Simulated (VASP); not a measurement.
# Germanium: which input changes matter, part 3 of 3

Aim: change the input of a sound run on Germanium piece by piece and see what each change does. All runs use LDA. The start is a cell from a database of measured crystal structures.

VASP 6.6.1; LDA; plane waves and PAW (Ge_d).

So far. Step 2 (Reference run): The pressure is -1.44 GPa and the largest force 0.000 eV/Å, so the cell is not at a minimum at these settings. Step 6 (Relaxing cell and atoms (LDA), changed input): It ends with forces that vanish by symmetry and a pressure of 49.97 GPa.

### Step 9. Full relaxation (LDA)

The start need not lie at this functional's minimum. ISIF = 3 frees volume, shape and positions, and EDIFFG sets the threshold on forces and stress at which the search stops.

INCAR

```
SYSTEM = Ge
PREC = Accurate
ENCUT = 410
EDIFF = 1E-06
NELM = 100
ISMEAR = -1
SIGMA = 0.05
LREAL = .FALSE.
ALGO = Normal
GGA = CA
NBANDS = 20
LORBIT = 11
LWAVE = .FALSE.
LCHARG = .FALSE.
KPAR = 2
IBRION = 2
NSW = 60
ISIF = 3
EDIFFG = -0.01
```

POSCAR

```
Ge
1.0
    0.0000000000      2.8289100000      2.8289100000
    2.8289100000      0.0000000000      2.8289100000
    2.8289100000      2.8289100000      0.0000000000
Ge
2
Direct
    0.0000000000      0.0000000000      0.0000000000
    0.2500000000      0.2500000000      0.2500000000
```

KPOINTS

```
Automatic mesh
0
Gamma
7 7 7
0 0 0
```

PAW data sets: Ge_d (LDA family, release 64).

On the command line:

```bash
mpirun -np 2 vasp_std
```

What it wrote:

```text
[... set-up lines as in an earlier step ...]
 entering main loop
       N       E                     dE             d eps       ncg     rms          rms(c)
[... 11 cycles as in an earlier step ...]
   1 F= -.10366822E+02 E0= -.10366128E+02  d E =-.103668E+02
 curvature:   0.00 expect dE= 0.000E+00 dE for cont linesearch  0.000E+00
 trial: gam= 0.00000 g(F)=  0.273E-46 g(S)=  0.121E-01 ort = 0.000E+00 (trialstep = 0.100E+01)
 search vector abs. value=  0.121E-01
 bond charge predicted
       N       E                     dE             d eps       ncg     rms          rms(c)
DAV:   1    -0.106517625948E+02   -0.28494E+00   -0.35031E+00  1084   0.343E+01    0.314E+00
DAV:   2    -0.104414982425E+02    0.21026E+00   -0.27817E-01  1040   0.106E+01    0.152E+00
DAV:   3    -0.103763677292E+02    0.65131E-01   -0.92143E-02  1064   0.521E+00    0.398E-01
DAV:   4    -0.103714718788E+02    0.48959E-02   -0.10981E-02  1044   0.195E+00    0.863E-02
DAV:   5    -0.103713222839E+02    0.14959E-03   -0.63638E-04   884   0.456E-01    0.548E-02
DAV:   6    -0.103713231110E+02   -0.82712E-06   -0.25456E-05  1000   0.790E-02    0.235E-03
DAV:   7    -0.103713230047E+02    0.10632E-06   -0.10678E-06   556   0.159E-02
   2 F= -.10371323E+02 E0= -.10370748E+02  d E =-.450075E-02
 trial-energy change:   -0.004501  1 .order   -0.004287   -0.012058    0.003483
 step:   0.7896(harm=  0.7759)  dis= 0.00000  next Energy=   -10.371688 (dE=-0.487E-02)
 bond charge predicted
       N       E                     dE             d eps       ncg     rms          rms(c)
DAV:   1    -0.103841814714E+02   -0.12858E-01   -0.16211E-01  1084   0.780E+00    0.653E-01
DAV:   2    -0.103748962460E+02    0.92852E-02   -0.11872E-02  1040   0.210E+00    0.322E-01
DAV:   3    -0.103719648560E+02    0.29314E-02   -0.44959E-03  1064   0.114E+00    0.782E-02
DAV:   4    -0.103717521052E+02    0.21275E-03   -0.54089E-04  1048   0.441E-01    0.169E-02
DAV:   5    -0.103717476854E+02    0.44198E-05   -0.38819E-05   900   0.117E-01    0.122E-02
DAV:   6    -0.103717474760E+02    0.20933E-06   -0.20773E-06   624   0.268E-02
   3 F= -.10371747E+02 E0= -.10371110E+02  d E =-.492523E-02
 curvature:  -0.39 expect dE=-0.374E-05 dE for cont linesearch -0.374E-05
 trial: gam=-0.02754 g(F)=  0.122E-44 g(S)=  0.968E-05 ort = 0.342E-03 (trialstep = 0.958E+00)
 search vector abs. value=  0.788E-08
 reached required accuracy - stopping structural energy minimisation
```

Elapsed: 11 s, on 2 MPI ranks of Intel Xeon Platinum 8488C (Sapphire Rapids), shared host; peak memory 0.25 GiB; 18 s of CPU time.

OUTCAR, selected parts (step 9):

```text
   NELECT =      28.0000    total number of electrons

 E-fermi :   5.0028

 k-point     1 :       0.0000    0.0000    0.0000
  band No.  band energies     occupation
    ...
     11      -8.0261      2.00000
     12       4.9582      1.41859
     13       4.9582      1.41859
     14       4.9582      1.41859
     15       5.0288      0.74564
     16       7.4935      0.00000
     17       7.4935      0.00000
     18       7.4935      0.00000
     19      11.2217      0.00000
     20      14.5704      0.00000

  Total       -0.0115679     -0.0115679     -0.0115679     -0.0000000     -0.0000000      0.0000000
  in kB       -0.4190319     -0.4190319     -0.4190319     -0.0000000     -0.0000000      0.0000000
  external PRESSURE =      -0.4190319 kB  Pullay stress =       0.0000000 kB

 POSITION                                       TOTAL-FORCE (eV/Angst)
 -----------------------------------------------------------------------------------
      0.00000      0.00000      0.00000        -0.000000     -0.000000     -0.000000
      1.40346      1.40346      1.40346         0.000000      0.000000      0.000000
 -----------------------------------------------------------------------------------
    total drift:                                0.000000      0.000000      0.000000

  FREE ENERGIE OF THE ION-ELECTRON SYSTEM (eV)
  ---------------------------------------------------
  free  energy   TOTEN  =       -10.3717474760 eV

  energy  without entropy=      -10.3704728676  energy(sigma->0) =      -10.37111017

[... 9 parts as in an earlier step ...]

[... 9 further parts left out ...]
```

CONTCAR:

```
Ge
   1.00000000000000
     0.0000000000000000    2.8069172053667528    2.8069172053667528
     2.8069172053667528   -0.0000000000000000    2.8069172053667528
     2.8069172053667528    2.8069172053667528   -0.0000000000000000
  Ge
     2
Direct
     0.0000000000000000    0.0000000000000000    0.0000000000000000
     0.2500000000000000    0.2500000000000000    0.2500000000000000
```

The gap is read on the k-mesh alone, so it is an upper bound where the band edges lie off the mesh. The gap is under twice the smearing width, so the edge states are partly filled and the run can't tell a small gap from a semimetal.

Relaxation path:

```csv
step,energy less that of the first step (eV),largest force (eV/Å),pressure (GPa),volume (Å³)
1,0.0000,0.0000,-1.44,45.28
2,-0.0045,0.0000,0.43,43.95
3,-0.0049,0.0000,-0.04,44.23
```

```csv
"conventional cell, symmetrised",before,after,change
a (Å),5.658,5.614,-0.8 %
b (Å),5.658,5.614,-0.8 %
c (Å),5.658,5.614,-0.8 %
volume (Å³/atom),22.64,22.12,-2.3 %
```

Final coordinates:

```
Ge
1.0
     0.00000    2.80692    2.80692
     2.80692    0.00000    2.80692
     2.80692    2.80692    0.00000
Ge
2
Direct
  0.00000 0.00000 0.00000
  0.25000 0.25000 0.25000
```

Numbers from this step:

| Property | Result |
| --- | --- |
| free energy (TOTEN) | -10.37 eV |
| energy at zero smearing | -10.37 eV |
| Fermi energy | 5.003 eV |
| pressure | -0.04190 GPa |
| metallic | no |
| valence top at k | 0, 0, 0 |
| conduction bottom at k | 0, 0, 0 |
| least direct gap at k | 0, 0, 0 |
| SCF cycles over all ionic steps | 24 |
| gap on the k-mesh | 0.07060 eV |
| least direct gap on the k-mesh | 0.07060 eV |

It ends with forces that vanish by symmetry and a pressure of -0.04 GPa.

### Step 10. Side by side

| changed | job | ended | energy (meV/atom) | pressure (GPa) | volume (%) |
| --- | --- | --- | --- | --- | --- |
| k = 3×3×3, EDIFF = 0.0001 | single point | converged | +385.32 | +2.10 | - |
| cell typed in bohr | single point | converged | - | - | - |
| ISMEAR = 0, SIGMA = 0.1, k = 2×2×2, ENCUT = 600 | single point | converged | +1482.33 | +15.08 | - |
| EDIFFG = 1e-05, PSTRESS = 500 | relaxation | converged | - | - | -27.3 |
| GGA = XX | relaxation | refused | - | - | - |
| k = 9×9×9, ISYM = 3, NELECT = 27.9 | single point | crashed | - | - | - |

### Step 11. Outcome

* k = 3×3×3, EDIFF = 0.0001 (single point): converged, +385.32 meV/atom
* cell typed in bohr (single point): converged
* ISMEAR = 0, SIGMA = 0.1, k = 2×2×2, ENCUT = 600 (single point): converged, +1482.33 meV/atom
* EDIFFG = 1e-05, PSTRESS = 500 (relaxation): converged, volume -27.3 %
* GGA = XX (relaxation): refused
* k = 9×9×9, ISYM = 3, NELECT = 27.9 (single point): crashed

Changes that show themselves, by a stop, a warning or no convergence: GGA = XX; k = 9×9×9, ISYM = 3, NELECT = 27.9 (where several settings stand together, the step names the one at fault, if it is known). Changes that converge quietly and move the result by over 10 meV an atom or 1 % in volume: k = 3×3×3, EDIFF = 0.0001; ISMEAR = 0, SIGMA = 0.1, k = 2×2×2, ENCUT = 600. Changes that converge quietly but describe another system or model: cell typed in bohr. These are the ones to fear, since the run ends as usual. Changes that hold a target pressure, which moves the volume as a physical condition: EDIFFG = 1e-05, PSTRESS = 500. Differences of single points are from the reference run, and of volumes from the sound relaxation.

[Lines on the potential files, build, host, timing and source positions are cut from VASP's logs without a mark.]

[Logs are printed without paths, hosts, clocks, repeated set-up lines and the standing remarks that a program may print on its own settings, such as how far it seeks lower states.]

[Hosts, paths, dates, database ids (printed as entryN), source tags and the programs' standing remarks are cut or masked in the printed files.]

[A measured line is paired with the nearest computed mode of its activity, which favours agreement.]

[In band tables of VASP the shares of atoms and orbitals are scaled to a sum of 1 inside the atoms' spheres.]
